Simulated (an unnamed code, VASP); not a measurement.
## Ga (Gallium) in two plane-wave programs

One calculation is typed for both programs; each brings its own data sets and cutoff. How far apart do they land?

Method: plane waves, with VASP 6.6.1 beside it; single point at PBE, in the unnamed code.

## (1) The starting structure

The structure is orthorhombic, space group Cmce (No. 64). Conventional cell: a = 4.523 Å, b = 7.661 Å, c = 4.524 Å, α = 90.00°, β = 90.00°, γ = 90.00°. Nearest to Ga lie 5 Ga at 2.48 to 2.73 Å.

Structure file:

```
Ga
1.0
     2.26150   -3.83050    0.00000
     2.26150    3.83050    0.00000
     0.00000    0.00000    4.52400
Ga
4
Direct
  0.34510 0.65490 0.41900
  0.15490 0.84510 0.91900
  0.65490 0.34510 0.58100
  0.84510 0.15490 0.08100
```

## (2) VASP: single point, PBE

A single point gives forces, pressure and levels at one fixed geometry, so differences don't come from the geometry; what else differs is listed under the comparison.

Lines of VASP's logs that name or quote its potential files are left out.

Contents of INCAR:

```
SYSTEM = Ga
PREC = Accurate
ENCUT = 400
EDIFF = 1E-06
NELM = 100
ISMEAR = -1
SIGMA = 0.05
LREAL = .FALSE.
ALGO = Normal
GGA = PE
NBANDS = 32
LORBIT = 11
LWAVE = .FALSE.
LCHARG = .FALSE.
KPAR = 2
ISIF = 2
```

Contents of POSCAR:

```
Ga
1.0
    2.2615000000     -3.8305000000      0.0000000000
    2.2615000000      3.8305000000      0.0000000000
    0.0000000000      0.0000000000      4.5240000000
Ga
4
Direct
    0.3451000000      0.6549000000      0.4190000000
    0.1549000000      0.8451000000      0.9190000000
    0.6549000000      0.3451000000      0.5810000000
    0.8451000000      0.1549000000      0.0810000000
```

Contents of KPOINTS:

```
Automatic mesh
0
Gamma
7 7 6
0 0 0
```

The projector-augmented-wave data sets are Ga_d (PBE family, release 64).

Run with:

```console
$ mpirun -np 2 vasp_std
```

Numbers of over 12 decimals in the logs are rounded to 6 here.

Log:

```text
[banner, memory and clock lines left out]
running    2 mpi-ranks, on    1 nodes
 distrk:  each k-point on    1 cores,    2 groups
 distr:  one band on    1 cores,    1 groups

 POSCAR found type information on POSCAR Ga
 POSCAR found :  1 types and       4 ions
 LDA part: xc-table for (Slater+PW92), standard interpolation
 POSCAR, INCAR and KPOINTS ok, starting setup
 FFT: planning ... GRIDC
 FFT: planning ... GRID_SOFT
 FFT: planning ... GRID
 WAVECAR not read
 entering main loop
       N       E                     dE             d eps       ncg     rms          rms(c)
DAV:   1     0.327705244966E+03    0.32771E+03   -0.22577E+04  4176   0.264E+03
DAV:   2     0.251305584946E+02   -0.30257E+03   -0.29691E+03  4328   0.504E+02
DAV:   3    -0.107206995099E+02   -0.35851E+02   -0.35600E+02  4696   0.139E+02
DAV:   4    -0.116686446060E+02   -0.94795E+00   -0.94669E+00  4616   0.273E+01
DAV:   5    -0.116886078767E+02   -0.19963E-01   -0.19962E-01  4936   0.394E+00    0.251E+00
DAV:   6    -0.116078401642E+02    0.80768E-01   -0.20446E-01  4992   0.626E+00    0.138E+00
DAV:   7    -0.115928208154E+02    0.15019E-01   -0.60580E-02  5704   0.274E+00    0.309E-01
DAV:   8    -0.115918178033E+02    0.10030E-02   -0.14635E-02  4544   0.137E+00    0.483E-02
DAV:   9    -0.115919684306E+02   -0.15063E-03   -0.10609E-03  4584   0.352E-01    0.250E-02
DAV:  10    -0.115919796532E+02   -0.11223E-04   -0.20773E-04  4856   0.157E-01    0.591E-03
DAV:  11    -0.115919821473E+02   -0.24941E-05   -0.34752E-05  4808   0.686E-02    0.502E-03
DAV:  12    -0.115919816448E+02    0.50245E-06   -0.11724E-05  4760   0.412E-02    0.776E-04
DAV:  13    -0.115919817001E+02   -0.55294E-07   -0.91624E-07  2768   0.895E-03
   1 F= -.11591982E+02 E0= -.11587570E+02  d E =-.882356E-02
```

OUTCAR, selected parts (step 2):

```text
ion  position               nearest neighbor table
   1  0.345  0.655  0.419-   3 2.48   2 2.69   2 2.69   4 2.73   4 2.73   3 2.79   3 2.79
   2  0.155  0.845  0.919-   4 2.48   1 2.69   1 2.69   3 2.73   3 2.73   4 2.79   4 2.79
   3  0.655  0.345  0.581-   1 2.48   4 2.69   4 2.69   2 2.73   2 2.73   1 2.79   1 2.79
   4  0.845  0.155  0.081-   2 2.48   3 2.69   3 2.69   1 2.73   1 2.73   2 2.79   2 2.79

  LATTYP: Found a base centered orthorhombic cell.
 ALAT       =     4.5230000000
 B/A-ratio  =     1.6937873093
 C/A-ratio  =     1.0002210922

 Subroutine GETGRP returns: Found  8 space group operations
 (whereof  4 operations were pure point group operations)

The static configuration has the point symmetry C_2h.
 The point group associated with its full space group is D_2h.

 Found     64 irreducible k-points:

   k-points           NKPTS =     64   k-points in BZ     NKDIM =     64   number of bands    NBANDS=     32

   dimension x,y,z NGX =    30 NGY =   30 NGZ =   30
   dimension x,y,z NGXF=    60 NGYF=   60 NGZF=   60

   ENCUT  =  400.0 eV  29.40 Ry    5.42 a.u.   7.25  7.25  7.38*2*pi/ulx,y,z

   NELECT =      52.0000    total number of electrons

 k-points in reciprocal lattice and weights: Automatic mesh
   0.00000000  0.00000000  0.00000000       0.003
   0.14285714  0.00000000  0.00000000       0.014
   0.28571429  0.00000000  0.00000000       0.014
   0.42857143 -0.00000000  0.00000000       0.014
   0.14285714  0.14285714  0.00000000       0.007
   0.28571429  0.14285714  0.00000000       0.014
   0.42857143  0.14285714  0.00000000       0.014
  -0.42857143  0.14285714  0.00000000       0.014
  -0.28571429  0.14285714  0.00000000       0.014
[...]
0.42857143  0.42857143  0.50000000       0.007
  -0.42857143  0.42857143  0.50000000       0.007

 average (electrostatic) potential at core
       1 -65.4342       2 -65.4342       3 -65.4342       4 -65.4342

 E-fermi :   5.0974

 k-point     1 :       0.0000    0.0000    0.0000
  band No.  band energies     occupation
    ...
     22       0.7816      2.00000
     23       1.3376      2.00000
     24       3.2692      2.00000
     25       3.3522      2.00000
     26       4.2635      2.00000
     27       5.9474      0.00000
     28       5.9734      0.00000
     29       6.0829      0.00000
     30      10.0886      0.00000
     31      10.4123      0.00000
    ...

 k-point     2 :       0.1429    0.0000    0.0000
  band No.  band energies     occupation
    ...
     22       0.5976      2.00000
     23       1.4289      2.00000
     24       1.4561      2.00000
     25       3.7527      2.00000
     26       4.5794      1.99994
     27       5.4405      0.00209
     28       6.8218      0.00000
     29       8.0381      0.00000
     30       8.9987      0.00000
     31       9.1908      0.00000
    ...

 k-point     3 :       0.2857    0.0000    0.0000
  band No.  band energies     occupation
    ...
     22      -1.0783      2.00000
     23       1.3016      2.00000
     24       1.6619      2.00000
     25       3.3334      2.00000
     26       3.8595      2.00000
     27       7.0671      0.00000
     28       7.3057      0.00000
     29       7.4524      0.00000
     30       8.5321      0.00000
     31      10.2148      0.00000
    ...

  Total        0.3164844      1.1222237      0.8638350      0.0000000      0.0000000      0.0000000
  in kB        6.4693144     22.9395742     17.6578055      0.0000000      0.0000000      0.0000000
  external PRESSURE =      15.6888980 kB  Pullay stress =       0.0000000 kB

  energy-cutoff  :      400.00
  volume of cell :       78.38
      direct lattice vectors                 reciprocal lattice vectors
     2.261500000 -3.830500000  0.000000000     0.221092195 -0.130531262  0.000000000
     2.261500000  3.830500000  0.000000000     0.221092195  0.130531262  0.000000000
     0.000000000  0.000000000  4.524000000     0.000000000  0.000000000  0.221043324

 POSITION                                       TOTAL-FORCE (eV/Angst)
 -----------------------------------------------------------------------------------
      2.26150      1.18669      1.89556         0.000000      0.101174     -0.041809
      2.26150      2.64381      4.15756         0.000000     -0.101174     -0.041809
      2.26150     -1.18669      2.62844         0.000000     -0.101174      0.041809
      2.26150     -2.64381      0.36644         0.000000      0.101174      0.041809
 -----------------------------------------------------------------------------------
    total drift:                                0.000000     -0.000000      0.000000

  FREE ENERGIE OF THE ION-ELECTRON SYSTEM (eV)
  ---------------------------------------------------
  free  energy   TOTEN  =       -11.5919817001 eV

  energy  without entropy=      -11.5831581436  energy(sigma->0) =      -11.58756992

 total charge
# of ion       s       p       d       tot
------------------------------------------
    1        0.955   0.711   9.956  11.623
    2        0.955   0.711   9.956  11.623
    3        0.955   0.711   9.956  11.623
    4        0.955   0.711   9.956  11.623
--------------------------------------------------
tot          3.822   2.844  39.826  46.492

[... 3 further parts left out ...]
```

The run ends at a pressure of 1.57 GPa, with forces up to 0.11 eV/Å.

## (3) the unnamed code: single point, PBE

The unnamed code runs on its default PAW (the set named soft_2) files.

The same cell, functional, mesh and smearing now go to the unnamed code, which takes its cutoff from its data sets.

Contents of input.yaml:

```yaml
crystal:
  lattice:
    - [2.2615, -3.8305, 0.0]
    - [2.2615, 3.8305, 0.0]
    - [0.0, 0.0, 4.524]
  atoms:
    - { symbol: Ga, position: [0.3451, 0.6549, 0.419] }
    - { symbol: Ga, position: [0.1549, 0.8451, 0.919] }
    - { symbol: Ga, position: [0.6549, 0.3451, 0.581] }
    - { symbol: Ga, position: [0.8451, 0.1549, 0.081] }
hamiltonian:
  xc: pbe
  pseudopotentials: { kind: paw }
kpoints:
  mp_grid: { grid: [7, 7, 6] }
scf:
  occupations: { method: fermi_dirac, width: 0.05 }
  n_extra_bands: 5
output:
  forces: true
  stress: true
  eigenvalues: true
```

Run with:

```console
$ dft run input.yaml --threads 2 --pin off --max-ram 4608MiB --backend cpu --events-out ev --progress --plain --runs-dir out
```

Log:

```text
scf.n_extra_bands = 5 over 26 filled bands (N_el = 52.0): the run solves 31 bands
Engine: dft, aarch64-unknown-linux-gnu
Pseudopotentials: kind: paw
Pseudopotential: Ga, paw, valence charge 13, recommended cutoff 420 eV (normal), Ga.paw
Functional definition: PBE
  parameter kappa = 0.804
  parameter beta = 0.066725
  exchange = pbe_x(kappa = kappa, mu = beta*pi^2/3)
  correlation = pbe_c(beta = beta)
Crystal: 4 atoms, lattice volume = 78.380 Å³
Basis set: ecut = 420 eV, 1517 PW (Γ), exchange–correlation on 60×60×64 points (8 copies of the dense FFT grid, shifted against one another)
Bands: 31, of which v1, the nominal top of the filled ones, is band 26 counted from 1 (25 counted from 0)
Symmetry: 8 space group operations
Space group: Cmce (ITA 64), of the structure as read, at distance tolerance 4.3e-5 Å
k-points: 64 of 294
Non-local potential: Ga, projectors of the file, l = 0: 2, l = 1: 2, l = 2: 3, l = 3: 1
PAW form: soft (Blöchl's): semilocal exchange-correlation on the pseudo side does not see the compensation charge
PAW one-centre angular grid: Ga, 590 points (default); XC on 64 Gauss nodes
Initial density: superposition of atomic densities (neutral atoms: chi_scale 0, normalization atom), corrected by the library's trained network
Initial wavefunctions: pseudopotential atomic-orbital guess
Functional: x = pbe(κ = 0.804, μ = 0.219515), c = pbe(β = 0.066725)
SCF iter   1: F=—  HF=-15132.057451 eV  |F-HF|=—  |Δ(HF+E_count)|=         —  Δρ=1.56e-3  dr2=2.28e-3  ethr=1.77e-3  ⟨swp⟩=6.0  Hψ=7636  notcnv=0
preconditioner: auto → Kerker (q_TF=auto, 2.548 Å⁻¹)  [metal: Δε(μ)=0.048 eV  Ē_g=15.635 eV  σ=0.050 eV  W_gap=0.24  n_scr=20 (ndim 8)  ℏωp=30.2 eV  f_vac=0.006  D(μ)=1.06/eV (n_scr^D=2)]
SCF iter   2: F=—  HF=-15132.054949 eV  |F-HF|=—  |Δ(HF+E_count)|=   2.50e-3  Δρ=9.88e-4  dr2=1.00e-3  ethr=4.39e-6  ⟨swp⟩=2.0  Hψ=3854  notcnv=0
SCF iter   3: F=—  HF=-15132.054751 eV  |F-HF|=—  |Δ(HF+E_count)|=   1.98e-4  Δρ=5.41e-4  dr2=3.81e-4  ethr=1.92e-6  ⟨swp⟩=2.0  Hψ=3319  notcnv=0
SCF iter   4: F=—  HF=-15132.054727 eV  |F-HF|=—  |Δ(HF+E_count)|=   2.41e-5  Δρ=2.53e-4  dr2=3.54e-5  ethr=7.33e-7  ⟨swp⟩=3.0  Hψ=3702  notcnv=0
SCF iter   5: F=—  HF=-15132.054699 eV  |F-HF|=—  |Δ(HF+E_count)|=   2.76e-5  Δρ=5.53e-5  dr2=3.28e-6  ethr=6.81e-8  ⟨swp⟩=2.0  Hψ=3642  notcnv=0
SCF iter   6: F=—  HF=-15132.054700 eV  |F-HF|=—  |Δ(HF+E_count)|=   7.96e-7  Δρ=1.53e-5  dr2=2.35e-7  ethr=6.31e-9  ⟨swp⟩=3.0  Hψ=3729  notcnv=0
SCF iter   7: F=-15132.054700 eV  HF=-15132.054700 eV  |F-HF|=1.50e-8  |Δ(HF+E_count)|=   7.41e-8  Δρ=5.98e-6  dr2=2.88e-8  ethr=1.92e-10  ⟨swp⟩=5.1  Hψ=7961  notcnv=0
SCF 1 converged in 7 iterations: F = -15132.054700 eV  dr2 = 2.88e-8
  greatest PAW one-centre occupation: 0.994 electrons in one spin orbital (limit 2), on the Ga atom at site 3 (counted from 0), in its partial waves of l = 2
SCF converged after 7 iterations
Free energy (F): -15132.054700 eV
Harris-Foulkes:  -15132.054700 eV  (|F-HF|=1.50e-8)
Internal energy: -15132.045950 eV  (E = F + TS)
E sigma→0 (E₀):  -15132.050325 eV
Entropy (-TS):   -0.008750 eV (-2.188 meV/atom)
Fermi energy:    9.113138 eV
--- Per-component energies (eV) ---
  E_band       = -179.189081
  E_kinetic    = 461.402246
  E_local      = -7590.399210  (includes V_loc(G=0)·N_el)
  E_nonlocal   = 1690.642677
  E_hartree    = 3560.304195
  E_xc         = -277.561196
  E_vxc        = -233.080626  (∫ρ·V_xc dr)
  E_paw        = -7945.582540  (= ΣΔE_a)
  E_vpaw       = -1628.377996  (= ΣTr[D̂ρ^β])
  E_aug_tail   = -0.000406  (compensation charges beyond the density's cutoff)
  E_ewald      = -5030.851716
  E_smearing   = -0.008750  (= −TS)
  E_closure    = 0.000000  (closes the sum)
  Σ components = -15132.054700   (vs F -15132.054700, Δ=0.00e0)
--- Forces (eV/Å), atoms counted from 1 ---
  atom   1  Ga     0.00000000     0.09695540    -0.04068951
  atom   2  Ga    -0.00000000    -0.09695540    -0.04068951
  atom   3  Ga    -0.00000000    -0.09695540     0.04068951
  atom   4  Ga     0.00000000     0.09695540     0.04068951
  max |Σ_I F_I| component: 2.78e-17 eV/Å
--- Stress (GPa, compression-positive) ---
        0.973533       0.000000       0.000000
        0.000000       2.533572       0.000000
        0.000000       0.000000       2.075996
  P = ⅓ Tr σ = 1.8610 GPa (18.610 kbar)
--- Band table (eV; the first three rows and the last of 64) ---
  k-point 0: bands = [... 22 lower, 5.3534, 7.2892, 7.3684, 8.2742, 9.9619, 9.9907, 10.0983, 14.1062, ... 1 higher]
  k-point 1: bands = [... 22 lower, 7.1024, 7.4737, 7.5770, 8.4135, 9.7524, 10.1436, 10.5931, 12.8914, ... 1 higher]
  k-point 2: bands = [... 22 lower, 8.0222, 8.1807, 8.5733, 8.7620, 9.7126, 9.9409, 10.6065, 12.4862, ... 1 higher]
  k-point 63: bands = [... 22 lower, 3.9123, 3.9123, 7.8444, 7.8444, 8.1775, 8.1775, 15.2672, 15.2672, ... 1 higher]
```

The job ended after 4 s (2 threads of Arm Neoverse V2, shared host; peak memory 0.4 GiB).

The run ends at a pressure of 1.86 GPa, with forces up to 0.11 eV/Å.

## (4) Side by side

Known differences besides the PAW data sets themselves: the cutoff is 420 eV in the unnamed code and 400 eV in VASP; VASP leaves aspherical gradient terms in its spheres out (LASPH is not set), the unnamed code keeps them. Total energies have different zeros and are not compared.

Compared:

```tsv
quantity	unnamed code	VASP	difference
pressure (GPa)	1.86	1.57	+0.29
```

Forces (eV/Å; atoms numbered as in POSCAR):

```tsv
atom	unnamed code x, y, z	VASP x, y, z
Ga1	0.000, 0.097, -0.041	0.000, 0.101, -0.042
Ga2	0.000, -0.097, -0.041	0.000, -0.101, -0.042
Ga3	0.000, -0.097, 0.041	0.000, -0.101, 0.042
Ga4	0.000, 0.097, 0.041	0.000, 0.101, 0.042
```

The forces differ by 2.5 meV/Å r.m.s., which is 4.0 % of the r.m.s. force of 0.06 eV/Å (both taken over all components).

## (5) Results

| Quantity | Value |
| --- | --- |
| r.m.s. force difference (single point, PBE) | 2.5 meV/Å |

The r.m.s. force difference is 2.5 meV/Å (single point, PBE), within the 12 meV/Å picked in this series as the mark of a large difference. How closely two codes agree says nothing of how well the functional describes the real material.

[Lines on the potential files, build, host, timing and source positions are cut from VASP's logs without a mark.]

[Logs are printed without paths, hosts, clocks, repeated set-up lines and the standing remarks that a program may print on its own settings, such as how far it seeks lower states.]

[Hosts, paths, dates, database ids (printed as entryN), source tags and the programs' standing remarks are cut or masked in the printed files.]
